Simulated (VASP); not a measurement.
A run of VASP 6.6.1 is set up as follows.

INCAR

```
SYSTEM = CaH12Cl2O6
  ALGO = Fast
  EDIFF = 1E-8
  ENCUT = 520
  GGA = PE
  ISIF = 2
  ISMEAR = 0
  LASPH = .True.
  LCHARG = .False.
  LEFG = .True.
  LREAL = Auto
  LWAVE = .False.
  NBANDS = 99
  NELM = 100
  PREC = Accurate
  SIGMA = 0.01
```

KPOINTS

```
k-points
0
Gamma
  3 3 3
  0 0 0
```

The input POSCAR:

```
CaH12Cl2O6
1.0
    7.8760000000      0.0000000000      0.0000000000
   -3.9380000000      6.8208160802      0.0000000000
    0.0000000000      0.0000000000      7.9080000000
Ca H Cl O
2 24 4 12
Direct
    0.0000000000      0.0000000000      0.0000000000
    0.0000000000      0.0000000000      0.5000000000
    0.7654298861      0.1137086670      0.2591099958
    0.7654298861      0.1137086670      0.7591099958
    0.8862913330      0.6517212192      0.2591099958
    0.8862913330      0.6517212192      0.7591099958
    0.3482787808      0.2345701139      0.2591099958
    0.3482787808      0.2345701139      0.7591099958
    0.1137086670      0.7654298861      0.2408900042
    0.1137086670      0.7654298861      0.7408900042
    0.6517212192      0.8862913330      0.2408900042
    0.6517212192      0.8862913330      0.7408900042
    0.2345701139      0.3482787808      0.2408900042
    0.2345701139      0.3482787808      0.7408900042
    0.4359200126      0.1003462200      0.0495819278
    0.4359200126      0.1003462200      0.5495819278
    0.8996537800      0.3355737925      0.0495819278
    0.8996537800      0.3355737925      0.5495819278
    0.6644262075      0.5640799874      0.0495819278
    0.6644262075      0.5640799874      0.5495819278
    0.1003462200      0.4359200126      0.4504180722
    0.1003462200      0.4359200126      0.9504180722
    0.3355737925      0.8996537800      0.4504180722
    0.3355737925      0.8996537800      0.9504180722
    0.5640799874      0.6644262075      0.4504180722
    0.5640799874      0.6644262075      0.9504180722
    0.6666666667      0.3333333333      0.2014913488
    0.6666666667      0.3333333333      0.7014913488
    0.3333333333      0.6666666667      0.2985086512
    0.3333333333      0.6666666667      0.7985086512
    0.7851820605      0.0000000000      0.2500000000
    0.7851820605      0.0000000000      0.7500000000
    0.0000000000      0.7851820605      0.2500000000
    0.0000000000      0.7851820605      0.7500000000
    0.2148179395      0.2148179395      0.2500000000
    0.2148179395      0.2148179395      0.7500000000
    0.3110347036      0.0000000000      0.0000000000
    0.3110347036      0.0000000000      0.5000000000
    0.0000000000      0.3110347036      0.0000000000
    0.0000000000      0.3110347036      0.5000000000
    0.6889652964      0.6889652964      0.0000000000
    0.6889652964      0.6889652964      0.5000000000
```

Potentials or basis: VASP PAW PBE potentials, release 64 (Ca_sv, H, Cl, O).

Launch:

```sh
$ cat potpaw_PBE.64/Ca_sv/POTCAR potpaw_PBE.64/H/POTCAR potpaw_PBE.64/Cl/POTCAR potpaw_PBE.64/O/POTCAR > POTCAR
$ mpirun -np 1 vasp_std > vasp.out
```

(1) What does it give for the largest force?

(2) Estimate the pressure.

(3) Predict the band gap on the k mesh.

Results:

(1) 0.089 eV/Å.

(2) 0.8 GPa.

(3) 5.00 eV.

The VASP run behind this (42 atoms in its input) needed 15 min of wall time on one MPI rank of AMD EPYC 9R45 (Zen 5). The host was shared with other jobs, which can slow a run.
